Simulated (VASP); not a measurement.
# BaZn (Pm-3m) in VASP: relaxation of cell and atoms with r2SCAN

Aim: the relaxation of cell and atoms of BaZn with r2SCAN.

All numbers are computed with VASP 6.6.1; they aren't measurements. Logs are shortened: lines on timing, memory, paths and dates and some standing lists are left out, and cuts for length are marked.

**1. The cell of the first run**

It takes space group Pm-3m (No. 221, cubic). Conventional cell: a = 4.079 Å, b = 4.079 Å, c = 4.079 Å, α = 90.00°, β = 90.00°, γ = 90.00°. Within 4.6 Å of Ba (site symmetry m-3m) lie 8 Zn at 3.53 Å and 6 Ba at 4.08 Å. Zn (site symmetry m-3m) has 8 Ba at 3.53 Å and 6 Zn at 4.08 Å within 4.6 Å.

**2. Relaxation of cell and atoms, r2SCAN**

POSCAR reads:

```
BaZn
1.0
    4.0785133400      0.0000000000      0.0000000000
    0.0000000000      4.0785133400      0.0000000000
    0.0000000000      0.0000000000      4.0785133400
Ba Zn
1 1
Direct
    0.0000000000      0.0000000000      0.0000000000
    0.5000000000      0.5000000000      0.5000000000
```

INCAR.step1 reads:

```
SYSTEM = BaZn
  PREC = Accurate
  ENCUT = 600
  ISMEAR = 0
  SIGMA = 0.1
  LREAL = .False.
  LASPH = .True.
  NELM = 100
  GGA = PE
  ALGO = Normal
  EDIFF = 1E-4
  LWAVE = .True.
  LCHARG = .False.
```

INCAR.step2 reads:

```
SYSTEM = BaZn
  PREC = Accurate
  ENCUT = 600
  EDIFF = 1E-6
  ISMEAR = 0
  SIGMA = 0.1
  LREAL = .False.
  LASPH = .True.
  NELM = 100
  ALGO = Normal
  ISIF = 3
  LWAVE = .False.
  LCHARG = .False.
  METAGGA = R2SCAN
  LMIXTAU = .True.
  IBRION = 2
  NSW = 100
  EDIFFG = -0.005
  ISTART = 1
```

KPOINTS reads:

```
regular mesh
0
Gamma
  10 10 10
  0 0 0
```

Potentials or basis: VASP PAW PBE potentials, release 64 (Ba_sv, Zn).

Run with:

```bash
cat potpaw_PBE.64/Ba_sv/POTCAR potpaw_PBE.64/Zn/POTCAR > POTCAR
cp INCAR.step1 INCAR
mpirun -np 1 vasp_std > vasp.out
cp INCAR.step2 INCAR
mpirun -np 1 vasp_std > vasp.out
```

OUTCAR:

```text
SYSTEM = BaZn
   PREC = Accurate
   ENCUT = 600
   EDIFF = 1E-6
   ISMEAR = 0
   LREAL = .False.
   LASPH = .True.
   NELM = 100
   ISIF = 3
   METAGGA = R2SCAN
   IBRION = 2
   NSW = 100
   EDIFFG = -0.005
   ISTART = 1

 ion  position               nearest neighbor table
   1  0.000  0.000  0.000-   2 3.53   2 3.53   2 3.53   2 3.53   2 3.53   2 3.53   2 3.53   2 3.53

   2  0.500  0.500  0.500-   1 3.53   1 3.53   1 3.53   1 3.53   1 3.53   1 3.53   1 3.53   1 3.53

  LATTYP: Found a simple cubic cell.
 ALAT       =     4.0785133400

  Lattice vectors:

 A1 = (   4.0785133400,   0.0000000000,   0.0000000000)
 A2 = (   0.0000000000,   4.0785133400,   0.0000000000)
 A3 = (   0.0000000000,   0.0000000000,   4.0785133400)

Analysis of symmetry for initial positions (statically):
=====================================================================
 Subroutine PRICEL returns:
 Original cell was already a primitive cell.

 Routine SETGRP: Setting up the symmetry group for a
 simple cubic supercell.

 Subroutine GETGRP returns: Found 48 space group operations
 (whereof 48 operations were pure point group operations)
 out of a pool of 48 trial point group operations.

The static configuration has the point symmetry O_h .

Analysis of symmetry for dynamics (positions and initial velocities):
=====================================================================
 Subroutine PRICEL returns:
 Original cell was already a primitive cell.

 Routine SETGRP: Setting up the symmetry group for a
 simple cubic supercell.

 Subroutine GETGRP returns: Found 48 space group operations
 (whereof 48 operations were pure point group operations)
 out of a pool of 48 trial point group operations.

The dynamic configuration has the point symmetry O_h .

 Subroutine INISYM returns: Found 48 space group operations
 (whereof 48 operations are pure point group operations),
 and found     1 'primitive' translations

----------------------------------------------------------------------------------------

                                     Primitive cell

  volume of cell :      67.8431

  direct lattice vectors                    reciprocal lattice vectors
     4.078513340  0.000000000  0.000000000     0.245187380  0.000000000  0.000000000
     0.000000000  4.078513340  0.000000000     0.000000000  0.245187380  0.000000000
     0.000000000  0.000000000  4.078513340     0.000000000  0.000000000  0.245187380

  length of vectors
     4.078513340  4.078513340  4.078513340     0.245187380  0.245187380  0.245187380

  position of ions in fractional coordinates (direct lattice)
     0.000000000  0.000000000  0.000000000
     0.500000000  0.500000000  0.500000000

  ion indices of the primitive-cell ions
   primitive index   ion index
                 1           1
                 2           2

----------------------------------------------------------------------------------------

 KPOINTS: regular mesh

Automatic generation of k-mesh.
 Grid dimensions read from file:
 generate k-points for:   10   10   10

 Generating k-lattice:

  Cartesian coordinates                     Fractional coordinates (reciprocal lattice)
     0.024518738  0.000000000  0.000000000     0.100000000  0.000000000  0.000000000
     0.000000000  0.024518738  0.000000000     0.000000000  0.100000000  0.000000000
     0.000000000  0.000000000  0.024518738     0.000000000  0.000000000  0.100000000

  Length of vectors
     0.024518738  0.024518738  0.024518738

  Shift w.r.t. Gamma in fractional coordinates (k-lattice)
     0.000000000  0.000000000  0.000000000

 Subroutine IBZKPT returns following result:
 ===========================================

 Found     56 irreducible k-points:

 Following reciprocal coordinates:
            Coordinates               Weight
  0.000000  0.000000  0.000000      1.000000
  0.100000  0.000000  0.000000      6.000000
  0.200000  0.000000  0.000000      6.000000
  0.300000  0.000000  0.000000      6.000000
  0.400000  0.000000  0.000000      6.000000
  0.500000  0.000000  0.000000      3.000000
[... 16 lines left out ...]
  0.200000  0.100000  0.100000     24.000000
  0.300000  0.100000  0.100000     24.000000
 [... further k-points ...]
   k-points           NKPTS =     56   k-points in BZ     NKDIM =     56   number of bands    NBANDS=     15
   number of dos      NEDOS =    301   number of ions     NIONS =      2
   total plane-waves  NPLWV =  46656
   dimension x,y,z NGX =    36 NGY =   36 NGZ =   36
   dimension x,y,z NGXF=    72 NGYF=   72 NGZF=   72
   ions per type =               1   1
   NGX,Y,Z   is equivalent  to a cutoff of  14.67, 14.67, 14.67 a.u.
   NGXF,Y,Z  is equivalent  to a cutoff of  29.35, 29.35, 29.35 a.u.
 SYSTEM =  BaZn
   PREC   = accura    normal or accurate (medium, high low for compatibility)
   ISTART =      1    job   : 0-new  1-cont  2-samecut
   ICHARG =      0    charge: 1-file 2-atom 10-const
   ISPIN  =      1    spin polarized calculation?
   LNONCOLLINEAR =      F non collinear calculations
   LSORBIT =      F    spin-orbit coupling
   LASPH  =      T    aspherical Exc in radial PAW
   ENCUT  =  600.0 eV  44.10 Ry    6.64 a.u.   8.15  8.15  8.15*2*pi/ulx,y,z
   NELM   =    100;   NELMIN=  2; NELMDL=  0     # of ELM steps
   EDIFF  = 0.1E-05   stopping-criterion for ELM
   LREAL  =      F    real-space projection
   EDIFFG = -.5E-02   stopping-criterion for IOM
   NSW    =    100    number of steps for IOM
   IBRION =      2    ionic relax: 0-MD 1-quasi-New 2-CG
   NFREE  =      1    steps in history (QN), initial steepest desc. (CG)
   ISIF   =      3    stress and relaxation
   ISYM   =      2    0-nonsym 1-usesym 2-fastsym
   POTIM  = 0.5000    time-step for ionic-motion
   TEBEG  =    0.0;   TEEND  =   0.0 temperature during run
   PSTRESS=    0.0 pullay stress
   NELECT =      22.0000    total number of electrons
   NUPDOWN=      -1.0000    fix difference up-down
   EMIN   =  10.00;   EMAX   =-10.00  energy-range for DOS
   EFERMI =   0.00;   METHOD = LEGACY
   ISMEAR =     0;   SIGMA  =   0.10  broadening in eV -4-tet -1-fermi 0-gaus
   EFERMI_NEDOS =   21; number of points for ismear=-14 and -15
   IALGO  =     38    algorithm
   IMIX   =      4    mixing-type and parameters
     AMIX     =   0.40;   BMIX     =  1.00
     AMIX_MAG =   1.60;   BMIX_MAG =  1.00
  volume/ion in A,a.u.               =      33.92       228.91
  Fermi-wavevector in a.u.,A,eV,Ry     =   1.124727  2.125426 17.211521  1.265011
  Thomas-Fermi vector in A             =   2.261400
   LORBIT       =      0    0 simple, 1 ext, 2 COOP (PROOUT), +10 PAW based schemes
   METAGGA = R2SCAN    functional components
   LHFCALC =     F    Hartree Fock is set to
   AEXX    =    0.0000 exact exchange contribution
   IVDW    =     0    specifies the selected vdW correction
   LEPSILON=     F    determine dielectric tensor
   LRPA    =     F    only Hartree local field effects (RPA)
 conjugate gradient relaxation of ions
 non-spin polarized calculation
 Gauss-broadening in eV      SIGMA  =   0.10
  energy-cutoff  :      600.00
  volume of cell :       67.84
 maximum number of plane-waves:      2301
 NGX is ok and might be reduce to    36
   NGX = 17   NGY = 17   NGZ = 17

--------------------------------------- Ionic step        1  -------------------------------------------

 number of electron      21.9999983 magnetization

 Free energy of the ion-electron system (eV)
  ---------------------------------------------------
  ext. energy  EPLUGINS =         0.00000000
  ---------------------------------------------------
  free energy    TOTEN  =       -35.62365198 eV

  energy without entropy =      -35.61469828  energy(sigma->0) =      -35.61917513

------------------------ aborting loop because EDIFF is reached ----------------------------------------

  FORCE on cell =-STRESS in cart. coord.  units (eV):
  Direction    XX          YY          ZZ          XY          YZ          ZX
  --------------------------------------------------------------------------------------
  -------------------------------------------------------------------------------------
  Total        0.1190664      0.1190664      0.1190664     -0.0000000     -0.0000000      0.0000000
  in kB        2.8118625      2.8118625      2.8118625     -0.0000000     -0.0000000      0.0000000
  external PRESSURE =       2.8118625 kB  Pullay stress =       0.0000000 kB

 VOLUME and BASIS-vectors are now :
 -----------------------------------------------------------------------------
  energy-cutoff  :      600.00
  volume of cell :       67.84
      direct lattice vectors                 reciprocal lattice vectors
     4.078513340  0.000000000  0.000000000     0.245187380  0.000000000  0.000000000
     0.000000000  4.078513340  0.000000000     0.000000000  0.245187380  0.000000000
     0.000000000  0.000000000  4.078513340     0.000000000  0.000000000  0.245187380
[... 37 lines left out ...]
 POSITION                                       TOTAL-FORCE (eV/Angst)
 -----------------------------------------------------------------------------------
      0.00000      0.00000      0.00000         0.000000      0.000000      0.000000
      2.04511      2.04511      2.04511        -0.000000     -0.000000      0.000000
 -----------------------------------------------------------------------------------
    total drift:                                0.000000      0.000000      0.000000

  FREE ENERGIE OF THE ION-ELECTRON SYSTEM (eV)
  ---------------------------------------------------
  free  energy   TOTEN  =       -35.6242556050 eV

  energy  without entropy=      -35.6152118137  energy(sigma->0) =      -35.61973371

--------------------------------------- Ionic step        3  -------------------------------------------

 number of electron      21.9999981 magnetization

 Free energy of the ion-electron system (eV)
  ---------------------------------------------------
  ext. energy  EPLUGINS =         0.00000000
  ---------------------------------------------------
  free energy    TOTEN  =       -35.62429317 eV

  energy without entropy =      -35.61521721  energy(sigma->0) =      -35.61975519

 E-fermi :   2.1130     XC(G=0):  -9.3813

 val. band max:        2.1108021847   @ k =   0.3000   0.3000   0.2000
 cond. band min:       2.1227332647   @ k =   0.5000   0.4000   0.4000
 fundamental gap:      0.0119310800
 Fermi energy:         2.1129692911

 k-point     1 :       0.0000    0.0000    0.0000
  band No.  band energies     occupation
      1     -27.2181      2.00000
      2     -11.7859      2.00000
      3     -11.7859      2.00000
      4     -11.7859      2.00000
      5      -5.1642      2.00000
      6      -5.1642      2.00000
      7      -5.0919      2.00000
      8      -5.0919      2.00000
      9      -5.0919      2.00000
     10      -3.4434      2.00000
     11       2.8872      0.00000
     12       2.8872      0.00000
     13       6.1178      0.00000
     14       6.1178      0.00000
     15       6.1178      0.00000
[... 397 lines left out ...]
 k-point    24 :       0.3000    0.1000    0.1000
  band No.  band energies     occupation
      1     -27.1816      2.00000
      2     -12.1837      2.00000
      3     -11.8063      2.00000
      4     -11.7969      2.00000
      5      -5.1421      2.00000
      6      -5.1044      2.00000
      7      -5.0990      2.00000
      8      -5.0928      2.00000
      9      -5.0896      2.00000
     10      -2.2553      2.00000
     11       1.8210      1.99996
     12       3.2350      0.00000
     13       4.2891      0.00000
     14       4.3407      0.00000
     15       6.4624      0.00000

 [... further k-points ...]

------------------------ aborting loop because EDIFF is reached ----------------------------------------

  FORCE on cell =-STRESS in cart. coord.  units (eV):
  Direction    XX          YY          ZZ          XY          YZ          ZX
  --------------------------------------------------------------------------------------
  -------------------------------------------------------------------------------------
  Total       -0.0060079     -0.0060079     -0.0060079     -0.0000000      0.0000000      0.0000000
  in kB       -0.1402222     -0.1402222     -0.1402222     -0.0000000      0.0000000      0.0000000
  external PRESSURE =      -0.1402222 kB  Pullay stress =       0.0000000 kB

 VOLUME and BASIS-vectors are now :
 -----------------------------------------------------------------------------
  energy-cutoff  :      600.00
  volume of cell :       68.65
      direct lattice vectors                 reciprocal lattice vectors
     4.094551401  0.000000000  0.000000000     0.244226999  0.000000000  0.000000000
    -0.000000000  4.094551401 -0.000000000    -0.000000000  0.244226999  0.000000000
     0.000000000 -0.000000000  4.094551401    -0.000000000  0.000000000  0.244226999

 POSITION                                       TOTAL-FORCE (eV/Angst)
 -----------------------------------------------------------------------------------
      0.00000      0.00000      0.00000         0.000000      0.000000      0.000000
      2.04728      2.04728      2.04728        -0.000000     -0.000000      0.000000
 -----------------------------------------------------------------------------------
    total drift:                                0.000000      0.000000      0.000000

  FREE ENERGIE OF THE ION-ELECTRON SYSTEM (eV)
  ---------------------------------------------------
  free  energy   TOTEN  =       -35.6242931736 eV

  energy  without entropy=      -35.6152172140  energy(sigma->0) =      -35.61975519

 reached required accuracy - stopping structural energy minimisation
```

It took 3.2 min on 1 thread of Intel Xeon 6975P-C (Granite Rapids), shared host; peak memory 0.27 GiB.

What came out:

```
Free energy                           : -35.6243 eV
Relaxed volume                        : 34.32 Å³/atom
Relaxed cell                          : a = 4.095 Å, b = 4.095 Å, c = 4.095 Å, α = 90.00°, β = 90.00°, γ = 90.00°
Space group after relaxing (to 0.1 Å) : Pm-3m (No. 221)
Energy gained by relaxing             : 0.3 meV/atom
Ionic steps                           : 3
Pressure after relaxing               : 0.0 GPa
Band gap on the k mesh                : zero (bands 11 and 12 overlap by 2.10 eV)
```

Step by step:
| step | energy change (eV) | largest force (eV/Å) | pressure (GPa) | volume (Å³) |
| --- | --- | --- | --- | --- |
| 1 | 0.0000 | 0.0000 | 0.28 | 67.84 |
| 2 | -0.0006 | 0.0000 | 0.08 | 68.43 |
| 3 | -0.0006 | 0.0000 | -0.01 | 68.65 |

Final structure:
```cif
data_structure
_symmetry_space_group_name_H-M 'P 1'
_symmetry_Int_Tables_number 1
_cell_length_a 4.0946
_cell_length_b 4.0946
_cell_length_c 4.0946
_cell_angle_alpha 90.000
_cell_angle_beta 90.000
_cell_angle_gamma 90.000
_cell_volume 68.65
loop_
_atom_site_label
_atom_site_type_symbol
_atom_site_fract_x
_atom_site_fract_y
_atom_site_fract_z
_atom_site_occupancy
Ba1 Ba 0.00000 0.00000 0.00000 1
Zn1 Zn 0.50000 0.50000 0.50000 1
```

Levels at points of the mesh, in eV from the Fermi level:
| k point | band 7 | band 8 | band 9 | band 10 | band 11 | band 12 | band 13 | band 14 | band 15 |
| --- | --- | --- | --- | --- | --- | --- | --- | --- | --- |
| (0.00, 0.00, 0.00) | -7.20 | -7.20 | -7.20 | -5.56 | 0.77 | 0.77 | 4.00 | 4.00 | 4.00 |
| (0.50, 0.00, 0.00) | -7.20 | -7.20 | -7.19 | -3.51 | -1.83 | 1.44 | 1.83 | 1.83 | 5.52 |
| (0.50, 0.50, 0.00) | -7.24 | -7.24 | -7.15 | -3.90 | 0.72 | 0.72 | 1.33 | 3.51 | 3.51 |
| (0.50, 0.50, 0.50) | -7.21 | -7.15 | -7.15 | -1.92 | -1.26 | -1.26 | -1.26 | 6.36 | 6.36 |

Caveat: the PAW data sets were made with another functional, which shifts forces and pressure a little; spin-orbit coupling is left out, which moves the levels of the heavy elements.
